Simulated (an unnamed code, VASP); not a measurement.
# ZrAs2: VASP beside the unnamed code

Wanted: the spread between two codes on one cell, functional and k mesh. The cell is taken from a series of runs on this material, whose earlier steps may have relaxed, scaled, displaced or heated it; both programs get it as it stands.

Calculated with the unnamed code; plane waves, with VASP 6.6.1 beside it; PBEsol.

## Step 1: Set-up

Symmetry: Pnma, No. 62, orthorhombic system. The conventional cell has a = 6.759 Å, b = 3.667 Å, c = 9.008 Å, α = 90.00°, β = 90.00°, γ = 90.00°. Nearest to Zr lie 9 As at 2.76 to 2.95 Å. Nearest to As lie 5 Zr at 2.79 to 2.95 Å and 2 As at 2.87 Å. Nearest to As lie 4 As at 2.57 to 2.87 Å and 4 Zr at 2.76 to 2.86 Å. Farther neighbours are not listed.

Coordinates:

```cif
data_structure
_symmetry_space_group_name_H-M 'Pnma'
_symmetry_Int_Tables_number 62
_cell_length_a 6.7588
_cell_length_b 3.6669
_cell_length_c 9.0076
_cell_angle_alpha 90.000
_cell_angle_beta 90.000
_cell_angle_gamma 90.000
_cell_volume 223.24
loop_
_atom_site_label
_atom_site_type_symbol
_atom_site_symmetry_multiplicity
_atom_site_Wyckoff_symbol
_atom_site_fract_x
_atom_site_fract_y
_atom_site_fract_z
_atom_site_occupancy
Zr1 Zr 4 c 0.77116 0.75000 0.83758 1
As1 As 4 c 0.91781 0.75000 0.14634 1
As2 As 4 c 0.87908 0.75000 0.54240 1
```

## Step 2: VASP: relaxation of cell and atoms, PBEsol

The relaxed volume is the usual yardstick between codes: in a stiff, nearly cubic crystal its relative difference is about their pressure difference at one cell divided by the bulk modulus.

Lines of VASP's logs that name or quote its potential files are left out.

The input, INCAR:

```
SYSTEM = ZrAs2
PREC = Accurate
ENCUT = 500
EDIFF = 1E-07
NELM = 120
ISMEAR = 1
SIGMA = 0.2
LREAL = .FALSE.
ALGO = Normal
GGA = PS
NBANDS = 56
LASPH = .TRUE.
LORBIT = 11
LWAVE = .FALSE.
LCHARG = .FALSE.
ISIF = 3
IBRION = 2
NSW = 80
EDIFFG = -0.005
GGA_COMPAT = .FALSE.
NELMIN = 4
KPAR = 2
```

The input, POSCAR:

```
ZrAs2
1.0
    6.7588203511      0.0000000000      0.0000000000
    0.0000000000      3.6669018550      0.0000000000
    0.0000000000      0.0000000000      9.0076195727
Zr As
4 8
Direct
    0.7711571302      0.7500000000      0.8375778041
    0.2288428698      0.2500000000      0.1624221959
    0.7288428698      0.2500000000      0.3375778041
    0.2711571302      0.7500000000      0.6624221959
    0.9178145801      0.7500000000      0.1463368432
    0.0821854199      0.2500000000      0.8536631568
    0.5821854199      0.2500000000      0.6463368432
    0.4178145801      0.7500000000      0.3536631568
    0.8790801918      0.7500000000      0.5423966383
    0.1209198082      0.2500000000      0.4576033617
    0.6209198082      0.2500000000      0.0423966383
    0.3790801918      0.7500000000      0.9576033617
```

The input, KPOINTS:

```
Automatic mesh
0
Gamma
6 12 6
0 0 0
```

The projector-augmented-wave data sets are Zr_sv and As (PBE family, release 64).

Launch:

```bash
$ mpirun -np 2 vasp_std
```

Numbers of over 12 decimals in the logs are rounded to 6 here.

What it wrote:

```text
[banner, memory and clock lines left out]
running    2 mpi-ranks, on    1 nodes
 distrk:  each k-point on    1 cores,    2 groups
 distr:  one band on    1 cores,    1 groups

 POSCAR found type information on POSCAR ZrAs
 POSCAR found :  2 types and      12 ions
|                                                                             |
|               ----> ADVICE to this user running VASP <----                  |
|                                                                             |
|     You enforced a specific xc type in the INCAR file but a different       |
|     [... a line on the potential file left out ...]
|     I HOPE YOU KNOW WHAT YOU ARE DOING!                                     |
|                                                                             |

 LDA part: xc-table for (Slater+PW92), standard interpolation
 POSCAR, INCAR and KPOINTS ok, starting setup
 FFT: planning ... GRIDC
 FFT: planning ... GRID_SOFT
 FFT: planning ... GRID
 WAVECAR not read
 entering main loop
       N       E                     dE             d eps       ncg     rms          rms(c)
DAV:   1     0.679854995906E+03    0.67985E+03   -0.41481E+04 12560   0.143E+03
DAV:   2    -0.262334135901E+02   -0.70609E+03   -0.68650E+03 14568   0.369E+02
DAV:   3    -0.871129303401E+02   -0.60880E+02   -0.60061E+02 17976   0.877E+01
DAV:   4    -0.919520670949E+02   -0.48391E+01   -0.48219E+01 19544   0.210E+01
DAV:   5    -0.921459997532E+02   -0.19393E+00   -0.19387E+00 16768   0.393E+00    0.291E+01
DAV:   6    -0.883476456870E+02    0.37984E+01   -0.17107E+01 15192   0.129E+01    0.114E+01
DAV:   7    -0.882724882961E+02    0.75157E-01   -0.13942E+00 18200   0.352E+00    0.467E+00
DAV:   8    -0.882484925124E+02    0.23996E-01   -0.10586E-01 15632   0.124E+00    0.604E-01
DAV:   9    -0.882479615109E+02    0.53100E-03   -0.11025E-02 18472   0.367E-01    0.290E-01
DAV:  10    -0.882480397718E+02   -0.78261E-04   -0.20987E-03 16800   0.229E-01    0.485E-02
DAV:  11    -0.882480295445E+02    0.10227E-04   -0.78441E-05 15616   0.397E-02    0.156E-02
DAV:  12    -0.882480252560E+02    0.42885E-05   -0.11856E-05 16576   0.150E-02    0.624E-03
DAV:  13    -0.882480239913E+02    0.12647E-05   -0.11188E-06 16240   0.365E-03    0.107E-03
DAV:  14    -0.882480239121E+02    0.79253E-07   -0.66281E-08  8984   0.116E-03
   1 F= -.88248024E+02 E0= -.88249774E+02  d E =-.882480E+02
[...]
2 F= -.88247962E+02 E0= -.88249710E+02  d E =0.621933E-04
[...]
3 F= -.88248844E+02 E0= -.88250592E+02  d E =-.819740E-03
[...]
4 F= -.88248843E+02 E0= -.88250592E+02  d E =-.819527E-03
[...]
5 F= -.88248880E+02 E0= -.88250626E+02  d E =-.364949E-04
[...]
6 F= -.88248885E+02 E0= -.88250629E+02  d E =-.411792E-04
[...]
7 F= -.88248885E+02 E0= -.88250629E+02  d E =-.416042E-04
 curvature:  -0.72 expect dE=-0.910E-05 dE for cont linesearch -0.149E-08
 trial: gam= 0.18762 g(F)=  0.771E-05 g(S)=  0.496E-05 ort =-0.361E-06 (trialstep = 0.998E+00)
 search vector abs. value=  0.147E-04
 bond charge predicted
       N       E                     dE             d eps       ncg     rms          rms(c)
DAV:   1    -0.882488967558E+02   -0.11692E-04   -0.17576E-03 12592   0.212E-01    0.204E-02
DAV:   2    -0.882488948187E+02    0.19371E-05   -0.64251E-05 15504   0.369E-02    0.931E-03
DAV:   3    -0.882488926076E+02    0.22111E-05   -0.67193E-06 17368   0.114E-02    0.296E-03
DAV:   4    -0.882488927996E+02   -0.19202E-06   -0.65442E-07 15160   0.284E-03    0.144E-03
DAV:   5    -0.882488929696E+02   -0.16993E-06   -0.93689E-08  8784   0.140E-03    0.718E-04
DAV:   6    -0.882488931000E+02   -0.13048E-06   -0.46687E-08  7960   0.766E-04    0.182E-04
DAV:   7    -0.882488931087E+02   -0.86575E-08   -0.19295E-08  7336   0.582E-04
   8 F= -.88248893E+02 E0= -.88250636E+02  d E =-.806573E-05
 trial-energy change:   -0.000008  1 .order   -0.000008   -0.000013   -0.000004
 step:   1.4330(harm=  1.4330)  dis= 0.00031  next Energy=   -88.248894 (dE=-0.903E-05)
 reached required accuracy - stopping structural energy minimisation
```

Parts of OUTCAR (step 2):

```text
ion  position               nearest neighbor table
   1  0.771  0.750  0.838-   9 2.76  11 2.79  11 2.79   6 2.79   6 2.79   7 2.82   7 2.82  12 2.86
                             5 2.95   4 3.73   4 3.73
   2  0.229  0.250  0.162-  10 2.76  12 2.79  12 2.79   5 2.79   5 2.79   8 2.82   8 2.82  11 2.86
                             6 2.95   3 3.73   3 3.73
   3  0.729  0.250  0.338-  11 2.76   9 2.79   9 2.79   8 2.79   8 2.79   5 2.82   5 2.82  10 2.86
                             7 2.95   2 3.73   2 3.73
   4  0.271  0.750  0.662-  12 2.76  10 2.79  10 2.79   7 2.79   7 2.79   6 2.82   6 2.82   9 2.86
                             8 2.95   1 3.73   1 3.73
   5  0.918  0.750  0.146-   2 2.79   2 2.79   3 2.82   3 2.82  11 2.87  11 2.87   1 2.95
   6  0.082  0.250  0.854-   1 2.79   1 2.79   4 2.82   4 2.82  12 2.87  12 2.87   2 2.95
   7  0.582  0.250  0.646-   4 2.79   4 2.79   1 2.82   1 2.82   9 2.87   9 2.87   3 2.95
   8  0.418  0.750  0.354-   3 2.79   3 2.79   2 2.82   2 2.82  10 2.87  10 2.87   4 2.95
   9  0.879  0.750  0.542-  10 2.57  10 2.57   1 2.76   3 2.79   3 2.79   4 2.86   7 2.87   7 2.87

  LATTYP: Found a simple orthorhombic cell.
 ALAT       =     3.6669018550
 B/A-ratio  =     1.8431964144
 C/A-ratio  =     2.4564659565

 Subroutine GETGRP returns: Found  8 space group operations
 (whereof  2 operations were pure point group operations)

The static configuration has the point symmetry S_2 .
 The point group associated with its full space group is D_2h.

 Found    112 irreducible k-points:

   k-points           NKPTS =    112   k-points in BZ     NKDIM =    112   number of bands    NBANDS=     56

   dimension x,y,z NGX =    50 NGY =   28 NGZ =   70
   dimension x,y,z NGXF=   100 NGYF=   56 NGZF=  140

   ENCUT  =  500.0 eV  36.75 Ry    6.06 a.u.  12.32  6.69 16.42*2*pi/ulx,y,z

   NELECT =      88.0000    total number of electrons

 k-points in reciprocal lattice and weights: Automatic mesh
   0.00000000  0.00000000  0.00000000       0.002
   0.16666667  0.00000000  0.00000000       0.005
   0.33333333  0.00000000  0.00000000       0.005
   0.50000000  0.00000000  0.00000000       0.002
   0.00000000  0.08333333  0.00000000       0.005
   0.16666667  0.08333333  0.00000000       0.009
   0.33333333  0.08333333  0.00000000       0.009
   0.50000000  0.08333333  0.00000000       0.005
   0.00000000  0.16666667  0.00000000       0.005
[...]
0.33333333  0.50000000  0.50000000       0.005
   0.50000000  0.50000000  0.50000000       0.002

 average (electrostatic) potential at core
       1 -75.4960       2 -75.4960       3 -75.4960       4 -75.4960       5 -45.8680
       6 -45.8680       7 -45.8680       8 -45.8680       9 -46.5689      10 -46.5689
      11 -46.5689      12 -46.5689

 E-fermi :   8.3921

 k-point     1 :       0.0000    0.0000    0.0000
  band No.  band energies     occupation
    ...
     41       6.8560      2.00000
     42       7.4488      2.00000
     43       7.8584      2.00105
     44       8.0400      2.03197
     45       8.3860      1.05195
     46       8.9740     -0.00031
     47       9.0875     -0.00001
     48       9.2751     -0.00000
     49       9.3446     -0.00000
     50       9.6743     -0.00000
    ...

 k-point     2 :       0.1667    0.0000    0.0000
  band No.  band energies     occupation
    ...
     40       6.8596      2.00000
     41       7.1579      2.00000
     42       7.5451      2.00000
     43       7.8286      2.00050
     44       8.1903      2.05216
     45       8.7603     -0.02583
     46       8.8766     -0.00325
     47       9.1511     -0.00000
     48       9.2257     -0.00000
     49       9.2867     -0.00000
    ...

 k-point     3 :       0.3333    0.0000    0.0000
  band No.  band energies     occupation
    ...
     39       7.1740      2.00000
     40       7.3300      2.00000
     41       7.6544      2.00000
     42       7.7069      2.00001
     43       7.7673      2.00009
     44       8.6350     -0.07088
     45       8.6479     -0.07008
     46       8.9891     -0.00020
     47       9.1459     -0.00000
     48       9.1465     -0.00000
    ...

  Total        0.0051218      0.0039663      0.0108896      0.0000000      0.0000000      0.0000000
  in kB        0.0366560      0.0283862      0.0779350      0.0000000      0.0000000      0.0000000
  external PRESSURE =       0.0476591 kB  Pullay stress =       0.0000000 kB

  energy-cutoff  :      500.00
  volume of cell :      223.87
      direct lattice vectors                 reciprocal lattice vectors
     6.765782048  0.000000000  0.000000000     0.147802574  0.000000000  0.000000000
     0.000000000  3.670657303  0.000000000     0.000000000  0.272430771  0.000000000
     0.000000000  0.000000000  9.014181591     0.000000000  0.000000000  0.110936305

 POSITION                                       TOTAL-FORCE (eV/Angst)
 -----------------------------------------------------------------------------------
      5.21757      2.75299      7.55060        -0.002597      0.000000      0.000399
      1.54822      0.91766      1.46359         0.002597      0.000000     -0.000399
      4.93111      0.91766      3.04350         0.002597     -0.000000      0.000399
      1.83468      2.75299      5.97068        -0.002597      0.000000     -0.000399
      6.21036      2.75299      1.31911         0.001371     -0.000000      0.002372
      0.55542      0.91766      7.69507        -0.001371     -0.000000     -0.002372
      3.93831      0.91766      5.82620        -0.001371     -0.000000      0.002372
      2.82747      2.75299      3.18798         0.001371     -0.000000     -0.002372
      5.94573      2.75299      4.88998         0.000177     -0.000000      0.001019
      0.82005      0.91766      4.12420        -0.000177     -0.000000     -0.001019
      4.20294      0.91766      0.38289        -0.000177     -0.000000      0.001019
      2.56284      2.75299      8.63129         0.000177     -0.000000     -0.001019
 -----------------------------------------------------------------------------------
    total drift:                                0.000000     -0.000000      0.000000

  FREE ENERGIE OF THE ION-ELECTRON SYSTEM (eV)
  ---------------------------------------------------
  free  energy   TOTEN  =       -88.2488931087 eV

  energy  without entropy=      -88.2541224442  energy(sigma->0) =      -88.25063622

 reached required accuracy - stopping structural energy minimisation

 total charge
# of ion       s       p       d       tot
------------------------------------------
    1        2.153   5.979   1.675   9.807
    2        2.153   5.979   1.675   9.807
    3        2.153   5.979   1.675   9.807
    4        2.153   5.979   1.675   9.807
    5        1.223   1.543   0.040   2.806
    6        1.223   1.543   0.040   2.806
    7        1.223   1.543   0.040   2.806
    8        1.223   1.543   0.040   2.806
    9        1.261   1.480   0.067   2.808
   10        1.261   1.480   0.067   2.808
   11        1.261   1.480   0.067   2.808
   12        1.261   1.480   0.067   2.808
--------------------------------------------------
tot         18.549  36.010   7.127  61.686

[... 3 further parts left out ...]
```

The run keeps the 8 symmetry operations of its start, so it cannot find a distortion of lower symmetry.

## Step 3: unnamed code: relaxation of cell and atoms, PBEsol

The unnamed code runs on its default PAW (the set named soft_2) files.

The same cell, functional, mesh and smearing now go to the unnamed code, which takes its cutoff from its data sets.

The input, input.yaml:

```yaml
crystal:
  lattice:
    - [6.7588203511, 0.0, 0.0]
    - [0.0, 3.666901855, 0.0]
    - [0.0, 0.0, 9.0076195727]
  atoms:
    - { symbol: Zr, position: [0.7711571302, 0.75, 0.8375778041] }
    - { symbol: Zr, position: [0.2288428698, 0.25, 0.1624221959] }
    - { symbol: Zr, position: [0.7288428698, 0.25, 0.3375778041] }
    - { symbol: Zr, position: [0.2711571302, 0.75, 0.6624221959] }
    - { symbol: As, position: [0.9178145801, 0.75, 0.1463368432] }
    - { symbol: As, position: [0.0821854199, 0.25, 0.8536631568] }
    - { symbol: As, position: [0.5821854199, 0.25, 0.6463368432] }
    - { symbol: As, position: [0.4178145801, 0.75, 0.3536631568] }
    - { symbol: As, position: [0.8790801918, 0.75, 0.5423966383] }
    - { symbol: As, position: [0.1209198082, 0.25, 0.4576033617] }
    - { symbol: As, position: [0.6209198082, 0.25, 0.0423966383] }
    - { symbol: As, position: [0.3790801918, 0.75, 0.9576033617] }
kpoints:
  mp_grid: { grid: [6, 12, 6] }
hamiltonian:
  xc: pbesol
scf:
  occupations: { method: methfessel_paxton, width: 0.2 }
output:
  forces: true
  stress: true
  eigenvalues: true
relax:
  adjacent_minimum: "off"
  f_tol: 0.001
  max_steps: 60
  cell: { stress_tol: 0.01 }
```

Launch:

```bash
$ dft run input.yaml --threads 16 --pin off --max-ram 61440MiB --backend cuda --events-out ev --progress --plain --runs-dir out --max-vram 78GiB
```

What it wrote:

```text
Engine: dft, aarch64-unknown-linux-gnu
Pseudopotentials: kind: paw
Pseudopotential: Zr, paw, valence charge 12, recommended cutoff 420 eV (normal), Zr.paw
Pseudopotential: As, paw, valence charge 15, recommended cutoff 420 eV (normal), As.paw
Functional definition: PBEsol
  exchange = pbesol_x
  correlation = pbesol_c
device memory: the entry about to start is reckoned to put 19.0 GiB on a device that reports 141.9 GiB free (of which the cap on the GPU budget leaves the run 78.0 GiB)
GPU FFT provider: cuFFT
GPU libraries: cuBLAS 13.8.1, cuFFT 12.4.0, cuSOLVER 12.3.2
GPU matrix products: emulated (plane waves: as basis.precision tells), large ones in fixed point in workspaces of 1.00 GiB
Crystal: 12 atoms, lattice volume = 223.244 Å³
Basis set: ecut = 420 eV, 4357 PW (Γ), exchange–correlation on 96×50×128 points (8 copies of the dense FFT grid, shifted against one another)
[...]
k-points: 112 of 432
[...]
- { symbol: As, position: [0.082208, 0.25, 0.853634] }
    - { symbol: As, position: [0.582208, 0.25, 0.646366] }
    - { symbol: As, position: [0.417792, 0.75, 0.353634] }
    - { symbol: As, position: [0.879093, 0.75, 0.542418] }
    - { symbol: As, position: [0.120907, 0.25, 0.457582] }
    - { symbol: As, position: [0.620907, 0.25, 0.042418] }
    - { symbol: As, position: [0.379093, 0.75, 0.957582] }
```

The job ended after 9 s (1 × NVIDIA GB200 (shared by up to 2 runs) with 16 threads of Arm Neoverse V2, shared host; peak memory 1.2 GiB).

## Step 4: Differences

Known differences besides the potentials themselves: the data sets hold 168 valence electrons in the unnamed code (on its default PAW (the set named soft_2) files) and 88 in VASP; the cutoff is 420 eV in the unnamed code and 500 eV in VASP; the unnamed code makes its cores anew for this functional, VASP keeps those of its PBE data sets. Total energies have different zeros and are not compared.

The two programs side by side:

```csv
quantity,unnamed code,VASP,difference
volume (Å³),223.23,223.87,-0.29 %
"edge a after relaxation, in the typed setting (Å)",6.759,6.766,-0.10 %
"edge b after relaxation, in the typed setting (Å)",3.667,3.671,-0.11 %
"edge c after relaxation, in the typed setting (Å)",9.007,9.014,-0.08 %
```

## Step 5: Outcome

| Item | Value |
| --- | --- |
| difference in volume (relaxation of cell and atoms, PBEsol) | -0.29 % |

**Reading.** The difference in volume is -0.29 % (relaxation of cell and atoms, PBEsol), within the 1.2 % picked in this series as the mark of a large difference, as far as the stopping tolerances let one tell. The data sets hold unlike numbers of valence electrons (168 in the unnamed code and 88 in VASP), so part of the differences may come from the potentials. How closely two codes agree says nothing of how well the functional describes the real material.

[Lines on the potential files, build, host, timing and source positions are cut from VASP's logs without a mark.]

[Logs are printed without paths, hosts, clocks, repeated set-up lines and the standing remarks that a program may print on its own settings, such as how far it seeks lower states.]

[Hosts, paths, dates, database ids (printed as entryN), source tags and the programs' standing remarks are cut or masked in the printed files.]

[VASP runs that did not converge can be left out without a line of their own.]
